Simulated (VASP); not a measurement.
# ScSi2 (P6/mmm) in VASP: notebook

One crystal, ScSi2, is run at these levels: PBE, LDA; tasks: single point, relaxation of the atoms.

All numbers are computed with VASP 6.6.1; they aren't measurements. Logs are shortened: lines on timing, memory, paths and dates and some standing lists are left out, and cuts for length are marked.

**1. The structure**

Symmetry: P6/mmm, No. 191, hexagonal system. Conventional cell: a = 3.660 Å, b = 3.660 Å, c = 3.870 Å, α = 90.00°, β = 90.00°, γ = 120.00°. Sc (site symmetry 6/mmm) has 12 Si at 2.87 Å as nearest neighbours. Around Si (site symmetry -6m2) lie 3 Si at 2.11 Å.

**2. Single point, PBE**

Contents of run.py:

```python
from ase.calculators.vasp import Vasp
from ase.dft.bandgap import bandgap
from ase.spacegroup import crystal

atoms = crystal(
    ['Sc', 'Si'],
    basis=[[0.0, 0.0, 0.0], [0.6666666667, 0.3333333333, 0.5]],
    spacegroup=191,
    setting=1,
    cellpar=[3.66, 3.66, 3.87, 90.0, 90.0, 120.0],
    primitive_cell=True,
)
calc = Vasp(
    directory='calc',
    xc='pbe',
    pp='PBE',
    setups='materialsproject',
    prec='Accurate',
    encut=520,
    ediff=1e-06,
    ismear=0,
    sigma=0.1,
    lreal=False,
    lasph=True,
    nelm=60,
    algo='Normal',
    isif=2,
    lwave=False,
    lcharg=False,
    kpts=[8, 8, 7],
    gamma=True,
)
atoms.calc = calc

print('energy (eV):', atoms.get_potential_energy())
print('free energy (eV):', atoms.get_potential_energy(force_consistent=True))
print('forces (eV/A):')
print(atoms.get_forces())
print('stress (eV/A^3, Voigt):', atoms.get_stress())
print('Fermi level (eV):', calc.get_fermi_level())
gap, top, bottom = bandgap(calc)
print('band gap (eV):', gap, 'from (spin, k, band)', top, 'to', bottom)
```

Potentials or basis: VASP PAW PBE potentials, release 64 (Sc_sv, Si).

The run is started by

```
> python run.py
```

The program printed:

```text
energy (eV): -17.3393894
free energy (eV): -17.34356629
forces (eV/A):
[[ 0.  0.  0.]
 [-0.  0. -0.]
 [ 0. -0.  0.]]
stress (eV/A^3, Voigt): [-0.2321599 -0.2321599 -0.0068416  0.        -0.        -0.       ]
Fermi level (eV): 9.2418909
band gap (eV): 0.0 from (spin, k, band) (None, None, None) to (None, None, None)
```

OUTCAR:

```text
ENCUT = 520.000000
   EDIFF = 1.00e-06
   GGA = PE
   PREC = Accurate
   ISIF = 2
   ISMEAR = 0
   NELM = 60
   LASPH = .TRUE.
   LREAL = .FALSE.

 ion  position               nearest neighbor table
   1  0.000  0.000  0.000-   2 2.87   3 2.87   2 2.87   3 2.87   2 2.87   2 2.87   3 2.87   3 2.87
                             2 2.87   2 2.87   3 2.87   3 2.87
   2  0.667  0.333  0.500-   3 2.11   3 2.11   3 2.11   1 2.87   1 2.87   1 2.87   1 2.87   1 2.87
                             1 2.87
   3  0.333  0.667  0.500-   2 2.11   2 2.11   2 2.11   1 2.87   1 2.87   1 2.87   1 2.87   1 2.87
                             1 2.87

  LATTYP: Found a hexagonal cell.
 ALAT       =     3.6600000000
 C/A-ratio  =     1.0573770492

  Lattice vectors:

 A1 = (   3.6600000000,   0.0000000000,   0.0000000000)
 A2 = (  -1.8300000000,   3.1696529779,   0.0000000000)
 A3 = (   0.0000000000,   0.0000000000,   3.8700000000)

Analysis of symmetry for initial positions (statically):
=====================================================================
 Subroutine PRICEL returns:
 Original cell was already a primitive cell.

 Routine SETGRP: Setting up the symmetry group for a
 hexagonal supercell.

 Subroutine GETGRP returns: Found 24 space group operations
 (whereof 24 operations were pure point group operations)
 out of a pool of 24 trial point group operations.

The static configuration has the point symmetry D_6h.

Analysis of symmetry for dynamics (positions and initial velocities):
=====================================================================
 Subroutine PRICEL returns:
 Original cell was already a primitive cell.

 Routine SETGRP: Setting up the symmetry group for a
 hexagonal supercell.

 Subroutine GETGRP returns: Found 24 space group operations
 (whereof 24 operations were pure point group operations)
 out of a pool of 24 trial point group operations.

The dynamic configuration has the point symmetry D_6h.

 Subroutine INISYM returns: Found 24 space group operations
 (whereof 24 operations are pure point group operations),
 and found     1 'primitive' translations

----------------------------------------------------------------------------------------

                                     Primitive cell

  volume of cell :      44.8956

  direct lattice vectors                    reciprocal lattice vectors
     3.660000000  0.000000000  0.000000000     0.273224044  0.157745975  0.000000000
    -1.830000000  3.169652978  0.000000000     0.000000000  0.315491950  0.000000000
     0.000000000  0.000000000  3.870000000     0.000000000  0.000000000  0.258397933

  length of vectors
     3.660000000  3.660000000  3.870000000     0.315491950  0.315491950  0.258397933

  position of ions in fractional coordinates (direct lattice)
     0.000000000  0.000000000  0.000000000
     0.666666667  0.333333333  0.500000000
     0.333333333  0.666666667  0.500000000

  ion indices of the primitive-cell ions
   primitive index   ion index
                 1           1
                 2           2
                 3           3

----------------------------------------------------------------------------------------
[... 68 lines left out ...]
   number of dos      NEDOS =    301   number of ions     NIONS =      3
   total plane-waves  NPLWV =  23520
   dimension x,y,z NGX =    28 NGY =   28 NGZ =   30
   dimension x,y,z NGXF=    56 NGYF=   56 NGZF=   60
   ions per type =               1   2
   NGX,Y,Z   is equivalent  to a cutoff of  12.72, 12.72, 12.89 a.u.
   NGXF,Y,Z  is equivalent  to a cutoff of  25.44, 25.44, 25.77 a.u.
 SYSTEM =  unknown system
   PREC   = accura    normal or accurate (medium, high low for compatibility)
   ISTART =      0    job   : 0-new  1-cont  2-samecut
   ICHARG =      2    charge: 1-file 2-atom 10-const
   ISPIN  =      1    spin polarized calculation?
   LNONCOLLINEAR =      F non collinear calculations
   LSORBIT =      F    spin-orbit coupling
   LASPH  =      T    aspherical Exc in radial PAW
   ENCUT  =  520.0 eV  38.22 Ry    6.18 a.u.   6.81  6.81  7.20*2*pi/ulx,y,z
   NELM   =     60;   NELMIN=  2; NELMDL= -5     # of ELM steps
   EDIFF  = 0.1E-05   stopping-criterion for ELM
   LREAL  =      F    real-space projection
   EDIFFG = 0.1E-04   stopping-criterion for IOM
   NSW    =      0    number of steps for IOM
   IBRION =     -1    ionic relax: 0-MD 1-quasi-New 2-CG
   NFREE  =      0    steps in history (QN), initial steepest desc. (CG)
   ISIF   =      2    stress and relaxation
   ISYM   =      2    0-nonsym 1-usesym 2-fastsym
   POTIM  = 0.5000    time-step for ionic-motion
   TEBEG  =    0.0;   TEEND  =   0.0 temperature during run
   PSTRESS=    0.0 pullay stress
   NELECT =      19.0000    total number of electrons
   NUPDOWN=      -1.0000    fix difference up-down
   EMIN   =  10.00;   EMAX   =-10.00  energy-range for DOS
   EFERMI =   0.00;   METHOD = LEGACY
   ISMEAR =     0;   SIGMA  =   0.10  broadening in eV -4-tet -1-fermi 0-gaus
   EFERMI_NEDOS =   21; number of points for ismear=-14 and -15
   IALGO  =     38    algorithm
   IMIX   =      4    mixing-type and parameters
     AMIX     =   0.40;   BMIX     =  1.00
     AMIX_MAG =   1.60;   BMIX_MAG =  1.00
  volume/ion in A,a.u.               =      14.97       100.99
  Fermi-wavevector in a.u.,A,eV,Ry     =   1.229112  2.322685 20.554542  1.510716
  Thomas-Fermi vector in A             =   2.364012
   LORBIT       =      0    0 simple, 1 ext, 2 COOP (PROOUT), +10 PAW based schemes
   GGA     = PE    functional components
   LHFCALC =     F    Hartree Fock is set to
   AEXX    =    0.0000 exact exchange contribution
   IVDW    =     0    specifies the selected vdW correction
   LEPSILON=     F    determine dielectric tensor
   LRPA    =     F    only Hartree local field effects (RPA)
 non-spin polarized calculation
 Gauss-broadening in eV      SIGMA  =   0.10
  energy-cutoff  :      520.00
  volume of cell :       44.90
 maximum number of plane-waves:      1222
 NGX is ok and might be reduce to    28
   NGX = 13   NGY = 13   NGZ = 15

 number of electron      19.0000001 magnetization

 Free energy of the ion-electron system (eV)
  ---------------------------------------------------
  ext. energy  EPLUGINS =         0.00000000
  ---------------------------------------------------
  free energy    TOTEN  =       -17.34356629 eV

  energy without entropy =      -17.33521251  energy(sigma->0) =      -17.33938940

 E-fermi :   9.2419     XC(G=0): -11.2376

 val. band max:        9.2345595307   @ k =   0.3750   0.2500   0.0000
 cond. band min:       9.2846355613   @ k =   0.2500   0.0000   0.2857
 fundamental gap:      0.0500760307
 Fermi energy:         9.2418909036

 k-point     1 :       0.0000    0.0000    0.0000
  band No.  band energies     occupation
      1     -40.3462      2.00000
      2     -19.0565      2.00000
      3     -18.9764      2.00000
      4     -18.9764      2.00000
      5      -4.6439      2.00000
      6       5.6626      2.00000
      7       5.7631      2.00000
      8       5.7631      2.00000
      9       7.1505      2.00000
     10      10.3009      0.00000
     11      10.3009      0.00000
     12      10.4164      0.00000
     13      10.8760      0.00000
[... 610 lines left out ...]
  band No.  band energies     occupation
      1     -40.3318      2.00000
      2     -19.0883      2.00000
      3     -19.0690      2.00000
      4     -19.0367      2.00000
      5      -1.0325      2.00000
      6      -0.0680      2.00000
      7       2.8672      2.00000
      8       5.2878      2.00000
      9       5.7023      2.00000
     10      10.3957      0.00000
     11      11.4282      0.00000
     12      11.6936      0.00000
     13      12.0037      0.00000

------------------------ aborting loop because EDIFF is reached ----------------------------------------

  FORCE on cell =-STRESS in cart. coord.  units (eV):
  Direction    XX          YY          ZZ          XY          YZ          ZX
  --------------------------------------------------------------------------------------
  -------------------------------------------------------------------------------------
  Total       10.4229532     10.4229532      0.3071575      0.0000000     -0.0000000      0.0000000
  in kB      371.9611684    371.9611684     10.9614495      0.0000000     -0.0000000      0.0000000
  external PRESSURE =     251.6279288 kB  Pullay stress =       0.0000000 kB

 VOLUME and BASIS-vectors are now :
 -----------------------------------------------------------------------------
  energy-cutoff  :      520.00
  volume of cell :       44.90
      direct lattice vectors                 reciprocal lattice vectors
     3.660000000  0.000000000  0.000000000     0.273224044  0.157745975  0.000000000
    -1.830000000  3.169652978  0.000000000     0.000000000  0.315491950  0.000000000
     0.000000000  0.000000000  3.870000000     0.000000000  0.000000000  0.258397933

 POSITION                                       TOTAL-FORCE (eV/Angst)
 -----------------------------------------------------------------------------------
      0.00000      0.00000      0.00000         0.000000      0.000000      0.000000
      1.83000      1.05655      1.93500        -0.000000      0.000000     -0.000000
     -0.00000      2.11310      1.93500         0.000000     -0.000000      0.000000
 -----------------------------------------------------------------------------------
    total drift:                               -0.000000      0.000000      0.000000

  FREE ENERGIE OF THE ION-ELECTRON SYSTEM (eV)
  ---------------------------------------------------
  free  energy   TOTEN  =       -17.3435662890 eV

  energy  without entropy=      -17.3352125137  energy(sigma->0) =      -17.33938940
```

INCAR:

```text
ENCUT = 520.000000
SIGMA = 0.100000
EDIFF = 1.00e-06
ALGO = Normal
GGA = PE
PREC = Accurate
ISIF = 2
ISMEAR = 0
NELM = 60
LASPH = .TRUE.
LCHARG = .FALSE.
LWAVE = .FALSE.
LREAL = .FALSE.
```

It took 17 s on 1 thread of Intel Xeon Platinum 8559C (Emerald Rapids), shared host; peak memory 0.17 GiB.

Results:

```yaml
Free_energy: -17.3436 eV
Pressure: 25.2 GPa
Band_gap_on_the_k_mesh: none (metal or under the smearing width)
```

Stress tensor (GPa, compression positive):
```
37.20  0.00  0.00
 0.00 37.20  0.00
 0.00  0.00  1.10
```

Caveat: so large a pressure means that the cell lies far from this level's equilibrium, or that cutoff or potentials fall short.

**3. Relaxation of the atoms, LDA (cell strained at random at fixed volume)**

Contents of INCAR:

```
  PREC = Accurate
  ENCUT = 520
  EDIFF = 1E-6
  ISMEAR = 0
  SIGMA = 0.1
  LREAL = F
  LASPH = T
  NELM = 80
  ALGO = Normal
  ISIF = 2
  LWAVE = F
  LCHARG = F
  IBRION = 2
  NSW = 40
  EDIFFG = -0.001
```

Contents of KPOINTS:

```
Automatic mesh
0
Gamma
  8 8 7
```

Contents of POSCAR:

```
ScSi2
1.0
    3.6408690000     -0.0098880000     -0.0166980000
   -1.8289980000      3.2432390000      0.0451470000
   -0.0176560000      0.0449290000      3.8084890000
Sc Si
1 2
Selective dynamics
Direct
    0.0000000000      0.0000000000      0.0000000000  F F F
    0.6666666667      0.3333333333      0.5000000000  T T T
    0.3333333333      0.6666666667      0.5000000000  T T T
```

Potentials or basis: VASP PAW LDA potentials, release 54 (Sc_sv, Si).

The run is started by

```
> cat potpaw_LDA.54/Sc_sv/POTCAR potpaw_LDA.54/Si/POTCAR > POTCAR
> mpirun -np 1 vasp_std > vasp.out
```

Run time: 9.3 min. Hardware: 1 thread of Intel Xeon Platinum 8559C (Emerald Rapids), shared host; peak memory 0.26 GiB.

Results (log left out):

* Free energy: -19.6016 eV
* Energy gained by relaxing: 29.1 meV/atom
* Ionic steps: 28
* Pressure after relaxing: 15.1 GPa
* Band gap on the k mesh: none (metal or under the smearing width)

Stress tensor (GPa, compression positive):
```
19.78  0.43  0.79
 0.43 21.37  0.22
 0.79  0.22  4.11
```

Step by step:
```
step  energy change (eV)  largest force (eV/Å)  pressure (GPa)
   1              0.0000                0.6253           16.43
   2              0.0033                0.7661           16.39
   3             -0.0089                0.0143           16.35
   4             -0.0089                0.0194           16.35
   5             -0.0089                0.0186           16.35
   6             -0.0089                0.0113           16.35
   7             -0.0089                0.0125           16.35
   8             -0.0089                0.0172           16.35
   9             -0.0090                0.0267           16.35
  10             -0.0094                0.0459           16.35
  11             -0.0106                0.0838           16.33
  12             -0.0151                0.1560           16.29
  13             -0.0313                0.2737           16.15
  14             -0.0732                0.3336           15.60
  15              0.0321                1.0037           14.09
  16             -0.0813                0.3223           15.38
  17             -0.0839                0.3309           15.06
  18             -0.0842                0.3227           15.16
  19             -0.0842                0.3258           15.12
  20             -0.0854                0.2553           15.10
  21             -0.0873                0.0446           15.08
  22             -0.0874                0.0089           15.08
  23             -0.0874                0.0104           15.08
  24             -0.0874                0.0071           15.08
  25             -0.0874                0.0032           15.08
  26             -0.0874                0.0029           15.08
  27             -0.0874                0.0022           15.08
  28             -0.0874                0.0010           15.09
```

Final structure:
```
Sc Si
1.0
     3.64087   -0.00989   -0.01670
    -1.82900    3.24324    0.04515
    -0.01766    0.04493    3.80849
Sc Si
1 2
Direct
  0.00000 0.00000 0.00000
  0.66447 0.33056 0.43062
  0.33553 0.66944 0.56938
```

Levels at points of the mesh, in eV from the Fermi level:
| k point | band 7 | band 8 | band 9 | band 10 | band 11 | band 12 |
| --- | --- | --- | --- | --- | --- | --- |
| (0.00, 0.00, 0.00) | -3.20 | -3.18 | -2.51 | 0.74 | 1.23 | 1.33 |
| (0.50, 0.00, 0.00) | -4.35 | -3.53 | -2.44 | 0.32 | 0.45 | 2.08 |
| (0.00, 0.50, 0.00) | -3.98 | -3.39 | -2.32 | 0.04 | 0.62 | 2.25 |
| (0.50, 0.50, 0.00) | -4.29 | -3.53 | -2.42 | 0.42 | 0.45 | 2.11 |

**4. The reference run**

An earlier run on the cell as given: functional PBE; potentials or basis VASP PAW PBE potentials, release 64 (Sc_sv, Si); cutoff 520 eV; k mesh 8 × 8 × 7; occupations fermi-dirac, width 0.05 eV; no spin polarisation.

* Pressure: 25.2 GPa
* Band gap on the k mesh: none (metal or under the smearing width)

**5. Summary**

| task | level | potentials or basis | cell | smearing | other keys | gap on the mesh (eV) | pressure (GPa) |
| --- | --- | --- | --- | --- | --- | --- | --- |
| single point | PBE | VASP PAW PBE potentials, release 64 (Sc_sv, Si) | as given | gaussian 0.1 eV | - | none | 25.2 |
| relaxation of the atoms | LDA | VASP PAW LDA potentials, release 54 (Sc_sv, Si) | atoms relaxed from: cell strained at random at fixed volume | gaussian 0.1 eV | EDIFFG = -0.001 | none | 15.1 |
| single point | PBE | VASP PAW PBE potentials, release 64 (Sc_sv, Si) | as given | fermi-dirac 0.05 eV | - | none | 25.2 |

Alike in all rows: no spin polarisation; k mesh 8 × 8 × 7; cutoff (eV) 520.

Caveats: so large a pressure means that the cell lies far from this level's equilibrium, or that cutoff or potentials fall short (some runs).

Total energies depend on the potentials used, so only differences within one code and one set of settings carry meaning.
